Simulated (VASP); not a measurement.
Wanted: the native input for a VASP 6.6.1 run.

- Task: single point
- Functional: PBE
- Potentials or basis: VASP PAW PBE potentials, release 64 (Si)
- Cutoff: 520 eV
- k mesh: 12 × 12 × 6
- Occupations: gaussian, width 0.05 eV
- Spin: no spin polarisation
- Dipole correction: no
- Further INCAR settings: ALGO = Normal; EDIFF = 1e-06; NBANDS = 16

The structure of Si lies in POSCAR:

```
Si
1.0
    3.6973121707      0.0000000000      0.0000000000
   -1.8486560853      3.2019662655      0.0000000000
    0.0000000000      0.0000000000      6.9051002099
Si
4
Direct
    0.3333333333      0.6666666667      0.0723590967
    0.6666666667      0.3333333333      0.5723590967
    0.3333333333      0.6666666667      0.4276409033
    0.6666666667      0.3333333333      0.9276409033
```

This isn't the form of Si at room conditions, which is diamond.

The cell isn't the ideal one: shift of Si1 along [0 0 1], its symmetry partners moved alike: +0.060 Å in the relaxed cell; c/a of the conventional cell at fixed volume 1.8676.

These files were run (other wordings do the same):

INCAR

```
  ALGO = Normal
  EDIFF = 1E-6
  ENCUT = 520
  GGA = PE
  ISIF = 2
  ISMEAR = 0
  LASPH = T
  LCHARG = F
  LREAL = F
  LWAVE = F
  NBANDS = 16
  NELM = 60
  PREC = Accurate
  SIGMA = 0.05
```

KPOINTS

```
k-points
0
Gamma
  12 12 6
```

Potentials or basis: VASP PAW PBE potentials, release 64 (Si).

Run with:

```console
$ cat potpaw_PBE.64/Si/POTCAR > POTCAR
$ mpirun -np 1 vasp_std > vasp.out
```

It gave:

- Pressure: -0.6 GPa
- Largest force: 0.544 eV/Å
- Band gap on the k mesh: none (metal or under the smearing width)

It took 31 s on 1 thread of Intel(R) Xeon(R) 6975P-C (Granite Rapids), with other jobs on the host, peak memory 0.22 GiB.
